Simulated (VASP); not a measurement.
# Al10HC in VASP: relaxation of the atoms with PBEsol

Aim: the relaxation of the atoms of Al10HC with PBEsol.

Program: VASP 6.6.1. These are calculated values, not measurements. Logs are shortened: lines on timing, memory, paths and dates and some standing lists are left out, and cuts for length are marked.

### 1 The cell of the first run

The cell holds a slab with vacuum, 12 atoms: a = 2.836 Å, b = 2.836 Å, c = 41.075 Å, α = 90.00°, β = 90.00°, γ = 120.00°.

### 2 Relaxation of the atoms, PBEsol

INCAR

```
SYSTEM = Al10HC
PREC = Accurate
ENCUT = 520
EDIFF = 1E-6
ISMEAR = 0
SIGMA = 0.1
LREAL = .False.
LASPH = .True.
NELM = 80
ALGO = Fast
ISIF = 2
LWAVE = .False.
LCHARG = .False.
LDIPOL = .True.
IDIPOL = 3
DIPOL = 0.5 0.5 0.515
GGA = PS
IBRION = 2
NSW = 90
EDIFFG = -0.03
```

KPOINTS

```
regular mesh
0
Gamma
  12 12 1
  0 0 0
```

POSCAR

```
Al10HC
1.0
    2.8362844919      0.0000000000      0.0000000000
   -1.4181422459      2.4562944223      0.0000000000
    0.0000000000      0.0000000000     41.0748362738
Al C H
10 1 1
Selective dynamics
Direct
    0.3333333333      0.6666666667      0.2069393519  F F F
    0.0000000000      0.0000000000      0.2636781627  F F F
    0.6666666667      0.3333333333      0.3204169735  F F F
    0.0000000000      0.0000000000      0.3771557844  F F F
    0.3333333333      0.6666666667      0.4338945951  F F F
    0.0000000000      0.0000000000      0.4900357127  T T T
    0.6666666667      0.3333333333      0.5464625017  T T T
    0.0000000000      0.0000000000      0.6031929523  T T T
    0.3333333333      0.6666666667      0.6594759374  T T T
    0.0000000000      0.0000000000      0.7169435482  T T T
    0.0000000000      0.0000000000      0.7651482443  T T T
    0.0000000000      0.0000000000      0.7919286311  T T T
```

Potentials or basis: VASP PAW PBE potentials, release 64 (Al, C, H).

The run is started by

```sh
> cat potpaw_PBE.64/Al/POTCAR potpaw_PBE.64/C/POTCAR potpaw_PBE.64/H/POTCAR > POTCAR
> mpirun -np 1 vasp_std > vasp.out
```

OUTCAR:

```text
SYSTEM = Al10HC
   PREC = Accurate
   ENCUT = 520
   EDIFF = 1E-6
   ISMEAR = 0
   LREAL = .False.
   LASPH = .True.
   NELM = 80
   ISIF = 2
   GGA = PS
   IBRION = 2
   NSW = 90
   EDIFFG = -0.03

 ion  position               nearest neighbor table
   1  0.333  0.667  0.207-   2 2.85   2 2.85   2 2.85
   2  0.000  0.000  0.264-   3 2.85   1 2.85   3 2.85   1 2.85   3 2.85   1 2.85
   3  0.667  0.333  0.320-   2 2.85   2 2.85   2 2.85   4 2.85   4 2.85   4 2.85
   4  0.000  0.000  0.377-   5 2.85   5 2.85   5 2.85   3 2.85   3 2.85   3 2.85
   5  0.333  0.667  0.434-   6 2.83   6 2.83   6 2.83   4 2.85   4 2.85   4 2.85
   6  0.000  0.000  0.490-   5 2.83   5 2.83   5 2.83   7 2.84   7 2.84   7 2.84
   7  0.667  0.333  0.546-   6 2.84   6 2.84   6 2.84   8 2.85   8 2.85   8 2.85
   8  0.000  0.000  0.603-   9 2.83   9 2.83   9 2.83   7 2.85   7 2.85   7 2.85
   9  0.333  0.667  0.659-   8 2.83   8 2.83   8 2.83  10 2.87  10 2.87  10 2.87
  10  0.000  0.000  0.717-  11 1.98   9 2.87   9 2.87   9 2.87
  11  0.000  0.000  0.765-  12 1.10  10 1.98
  12  0.000  0.000  0.792-  11 1.10

  LATTYP: Found a hexagonal cell.
 ALAT       =     2.8362844919
 C/A-ratio  =    14.4819168850

  Lattice vectors:

 A1 = (   2.8362844919,   0.0000000000,   0.0000000000)
 A2 = (  -1.4181422459,   2.4562944223,   0.0000000000)
 A3 = (   0.0000000000,   0.0000000000,  41.0748362738)

Analysis of symmetry for initial positions (statically):
=====================================================================
 Subroutine PRICEL returns:
 Original cell was already a primitive cell.

 Routine SETGRP: Setting up the symmetry group for a
 hexagonal supercell.

 Subroutine GETGRP returns: Found  6 space group operations
 (whereof  6 operations were pure point group operations)
 out of a pool of 24 trial point group operations.

The static configuration has the point symmetry C_3v.

Analysis of symmetry for dynamics (positions and initial velocities):
=====================================================================
 Subroutine PRICEL returns:
 Original cell was already a primitive cell.

 Routine SETGRP: Setting up the symmetry group for a
 hexagonal supercell.

 Subroutine GETGRP returns: Found  6 space group operations
 (whereof  6 operations were pure point group operations)
 out of a pool of 24 trial point group operations.

The dynamic configuration has the point symmetry C_3v.

Analysis of constrained symmetry for selective dynamics:
=====================================================================
 Subroutine PRICEL returns:
 Original cell was already a primitive cell.

 Routine SETGRP: Setting up the symmetry group for a
 hexagonal supercell.

 Subroutine GETGRP returns: Found  6 space group operations
 (whereof  6 operations were pure point group operations)
 out of a pool of 24 trial point group operations.

The constrained configuration has the point symmetry C_3v.

 Subroutine INISYM returns: Found  6 space group operations
 (whereof  6 operations are pure point group operations),
 and found     1 'primitive' translations

----------------------------------------------------------------------------------------

                                     Primitive cell

  volume of cell :     286.1581

  direct lattice vectors                    reciprocal lattice vectors
     2.836284492  0.000000000  0.000000000     0.352573941  0.203558660  0.000000000
    -1.418142246  2.456294422  0.000000000     0.000000000  0.407117319  0.000000000
     0.000000000  0.000000000 41.074836274     0.000000000  0.000000000  0.024345806

  length of vectors
     2.836284492  2.836284492 41.074836274     0.407117319  0.407117319  0.024345806

  position of ions in fractional coordinates (direct lattice)
     0.333333333  0.666666667  0.206939352
     0.000000000  0.000000000  0.263678163
     0.666666667  0.333333333  0.320416974
     0.000000000  0.000000000  0.377155784
     0.333333333  0.666666667  0.433894595
     0.000000000  0.000000000  0.490035713
     0.666666667  0.333333333  0.546462502
     0.000000000  0.000000000  0.603192952
[... 48 lines left out ...]
  0.000000  0.000000  0.000000      1.000000
  0.083333 -0.000000  0.000000      6.000000
  0.166667  0.000000  0.000000      6.000000
  0.250000 -0.000000  0.000000      6.000000
  0.333333 -0.000000  0.000000      6.000000
  0.416667 -0.000000  0.000000      6.000000
[... 11 lines left out ...]
  0.333333  0.250000  0.000000     12.000000
  0.333333  0.333333  0.000000      2.000000
   k-points           NKPTS =     19   k-points in BZ     NKDIM =     19   number of bands    NBANDS=     24
   number of dos      NEDOS =    301   number of ions     NIONS =     12
   total plane-waves  NPLWV = 184320
   dimension x,y,z NGX =    24 NGY =   24 NGZ =  320
   dimension x,y,z NGXF=    48 NGYF=   48 NGZF=  640
   ions per type =              10   1   1
   NGX,Y,Z   is equivalent  to a cutoff of  14.07, 14.07, 12.95 a.u.
   NGXF,Y,Z  is equivalent  to a cutoff of  28.13, 28.13, 25.90 a.u.
 SYSTEM =  Al10HC
   PREC   = accura    normal or accurate (medium, high low for compatibility)
   ISTART =      0    job   : 0-new  1-cont  2-samecut
   ICHARG =      2    charge: 1-file 2-atom 10-const
   ISPIN  =      1    spin polarized calculation?
   LNONCOLLINEAR =      F non collinear calculations
   LSORBIT =      F    spin-orbit coupling
   LASPH  =      T    aspherical Exc in radial PAW
   ENCUT  =  520.0 eV  38.22 Ry    6.18 a.u.   5.27  5.27 76.37*2*pi/ulx,y,z
   NELM   =     80;   NELMIN=  2; NELMDL= -5     # of ELM steps
   EDIFF  = 0.1E-05   stopping-criterion for ELM
   LREAL  =      F    real-space projection
   EDIFFG = -.3E-01   stopping-criterion for IOM
   NSW    =     90    number of steps for IOM
   IBRION =      2    ionic relax: 0-MD 1-quasi-New 2-CG
   NFREE  =      1    steps in history (QN), initial steepest desc. (CG)
   ISIF   =      2    stress and relaxation
   ISYM   =      2    0-nonsym 1-usesym 2-fastsym
   POTIM  = 0.5000    time-step for ionic-motion
   TEBEG  =    0.0;   TEEND  =   0.0 temperature during run
   PSTRESS=    0.0 pullay stress
   NELECT =      35.0000    total number of electrons
   NUPDOWN=      -1.0000    fix difference up-down
   EMIN   =  10.00;   EMAX   =-10.00  energy-range for DOS
   EFERMI =   0.00;   METHOD = LEGACY
   ISMEAR =     0;   SIGMA  =   0.10  broadening in eV -4-tet -1-fermi 0-gaus
   EFERMI_NEDOS =   21; number of points for ismear=-14 and -15
   IALGO  =     68    algorithm
   IMIX   =      4    mixing-type and parameters
     AMIX     =   0.40;   BMIX     =  1.00
     AMIX_MAG =   1.60;   BMIX_MAG =  1.00
  volume/ion in A,a.u.               =      23.85       160.92
  Fermi-wavevector in a.u.,A,eV,Ry     =   0.812635  1.535657  8.984955  0.660376
  Thomas-Fermi vector in A             =   1.922214
   LORBIT       =      0    0 simple, 1 ext, 2 COOP (PROOUT), +10 PAW based schemes
   GGA     = PS    functional components
   LHFCALC =     F    Hartree Fock is set to
   AEXX    =    0.0000 exact exchange contribution
   IVDW    =     0    specifies the selected vdW correction
   LEPSILON=     F    determine dielectric tensor
   LRPA    =     F    only Hartree local field effects (RPA)
 conjugate gradient relaxation of ions
 non-spin polarized calculation
 RMM-DIIS sequential band-by-band and
 Gauss-broadening in eV      SIGMA  =   0.10
  energy-cutoff  :      520.00
  volume of cell :      286.16
 maximum number of plane-waves:      7756
 NGX is ok and might be reduce to    24
   NGX = 11   NGY = 11   NGZ =153

--------------------------------------- Ionic step        1  -------------------------------------------

 number of electron      35.0000000 magnetization

 Free energy of the ion-electron system (eV)
  ---------------------------------------------------
  ext. energy  EPLUGINS =         0.00000000
  ---------------------------------------------------
  free energy    TOTEN  =       -49.75726480 eV

  energy without entropy =      -49.73271183  energy(sigma->0) =      -49.74498831

------------------------ aborting loop because EDIFF is reached ----------------------------------------

  FORCE on cell =-STRESS in cart. coord.  units (eV):
  Direction    XX          YY          ZZ          XY          YZ          ZX
  --------------------------------------------------------------------------------------
  -------------------------------------------------------------------------------------
  Total       -2.4948818     -2.4948818     -1.1454928     -0.0000000      0.0000000      0.0000000
  in kB      -13.9686521    -13.9686521     -6.4135265     -0.0000000      0.0000000      0.0000000
  external PRESSURE =     -11.4502769 kB  Pullay stress =       0.0000000 kB
[... 119 lines left out ...]
  FREE ENERGIE OF THE ION-ELECTRON SYSTEM (eV)
  ---------------------------------------------------
  free  energy   TOTEN  =       -49.7729706530 eV

  energy  without entropy=      -49.7464375859  energy(sigma->0) =      -49.75970412

 dipolmoment           0.000000      0.000000      0.071997 electrons x Angstroem

[... ionic steps 4 to 25 ...]

--------------------------------------- Ionic step       26  -------------------------------------------

 number of electron      35.0000000 magnetization

------------------------ aborting loop because EDIFF is reached ----------------------------------------
[... 87 lines left out ...]
--------------------------------------- Ionic step       28  -------------------------------------------

 number of electron      35.0000000 magnetization

 dipolmoment           0.000000      0.000000     -0.036253 electrons x Angstroem

 Free energy of the ion-electron system (eV)
  ---------------------------------------------------
  ext. energy  EPLUGINS =         0.00000000
  ---------------------------------------------------
  free energy    TOTEN  =       -49.79434878 eV

  energy without entropy =      -49.76617418  energy(sigma->0) =      -49.78026148

 E-fermi :   3.2798     XC(G=0):  -6.7676

 val. band max:        3.2761626227   @ k =   0.4167  -0.0000   0.0000
 cond. band min:       3.2931916521   @ k =   0.3333   0.1667   0.0000
 fundamental gap:      0.0170290294
 Fermi energy:         3.2797999165

 k-point     1 :       0.0000    0.0000    0.0000
  band No.  band energies     occupation
      1      -9.5607      2.00000
      2      -7.8498      2.00000
      3      -7.6499      2.00000
      4      -7.3416      2.00000
      5      -6.9032      2.00000
      6      -6.3621      2.00000
[... 502 lines left out ...]
     23       2.8978      2.00000
     24       2.9444      2.00000

------------------------ aborting loop because EDIFF is reached ----------------------------------------

 vacuum level on the upper side and lower side of the slab       (xc-potential included)        -0.559         0.378

  FORCE on cell =-STRESS in cart. coord.  units (eV):
  Direction    XX          YY          ZZ          XY          YZ          ZX
  --------------------------------------------------------------------------------------
  -------------------------------------------------------------------------------------
  Total       -2.3494511     -2.3494511      0.2495930     -0.0000000      0.0000000     -0.0000000
  in kB      -13.1543968    -13.1543968      1.3974523     -0.0000000      0.0000000     -0.0000000
  external PRESSURE =      -8.3037805 kB  Pullay stress =       0.0000000 kB
[... 27 lines left out ...]
  FREE ENERGIE OF THE ION-ELECTRON SYSTEM (eV)
  ---------------------------------------------------
  free  energy   TOTEN  =       -49.7943487838 eV

  energy  without entropy=      -49.7661741789  energy(sigma->0) =      -49.78026148

 reached required accuracy - stopping structural energy minimisation

 vacuum level on the upper side and lower side of the slab         6.464         7.411
```

It took 63 min on 1 thread of Oxide Virtual Turin-like, shared host; peak memory 0.51 GiB.

Results:

| Property | Result |
| --- | --- |
| Free energy | -49.7943 eV |
| Energy gained by relaxing | 3.1 meV/atom |
| Ionic steps | 28 |

Step by step:
| step | energy change (eV) | largest force on free atoms (eV/Å) | pressure (GPa) |
| --- | --- | --- | --- |
| 1 | 0.0000 | 0.8174 | -1.15 |
| 2 | -0.0026 | 1.2538 | -1.10 |
| 3 | -0.0157 | 0.6586 | -1.14 |
| 4 | -0.0286 | 0.1717 | -0.88 |
| 5 | -0.0286 | 0.1710 | -0.89 |
| 6 | -0.0299 | 0.2123 | -0.90 |
| 7 | -0.0299 | 0.2584 | -0.90 |
| 8 | -0.0306 | 0.2247 | -0.91 |
| 9 | -0.0320 | 0.1218 | -0.93 |
| 10 | -0.0316 | 0.2590 | -0.97 |
| 11 | -0.0323 | 0.1252 | -0.95 |
| 12 | -0.0329 | 0.1118 | -0.93 |
| 13 | -0.0341 | 0.0852 | -0.90 |
| 14 | -0.0345 | 0.1065 | -0.82 |
| 15 | -0.0347 | 0.0854 | -0.84 |
| 16 | -0.0350 | 0.0905 | -0.84 |
| 17 | -0.0350 | 0.1169 | -0.83 |
| 18 | -0.0353 | 0.1099 | -0.84 |
| 19 | -0.0358 | 0.0862 | -0.84 |
| 20 | -0.0363 | 0.0619 | -0.86 |
| 21 | -0.0363 | 0.0654 | -0.86 |
| 22 | -0.0365 | 0.0595 | -0.86 |
| 23 | -0.0366 | 0.1024 | -0.85 |
| 24 | -0.0367 | 0.0933 | -0.84 |
| 25 | -0.0368 | 0.0654 | -0.84 |
| 26 | -0.0369 | 0.0474 | -0.82 |
| 27 | -0.0370 | 0.0415 | -0.83 |
| 28 | -0.0371 | 0.0270 | -0.83 |

Final structure:
```xyz
12
Lattice="2.8363 0.0000 0.0000 -1.4181 2.4563 0.0000 0.0000 0.0000 41.0748" Properties=species:S:1:pos:R:3 pbc="T T T"
Al    0.0000    1.6375    8.5000
Al    0.0000    0.0000   10.8305
Al    1.4181    0.8188   13.1611
Al    0.0000    0.0000   15.4916
Al    0.0000    1.6375   17.8221
Al    0.0000    0.0000   20.1397
Al    1.4181    0.8188   22.4863
Al    0.0000    0.0000   24.8243
Al    0.0000    1.6375   27.1611
Al    0.0000    0.0000   29.4729
C     0.0000    0.0000   31.3746
H     0.0000    0.0000   32.4723
```

Caveat: the highest band is partly filled, so the run has too few bands; the PAW data sets were made with another functional, which shifts forces and pressure a little.
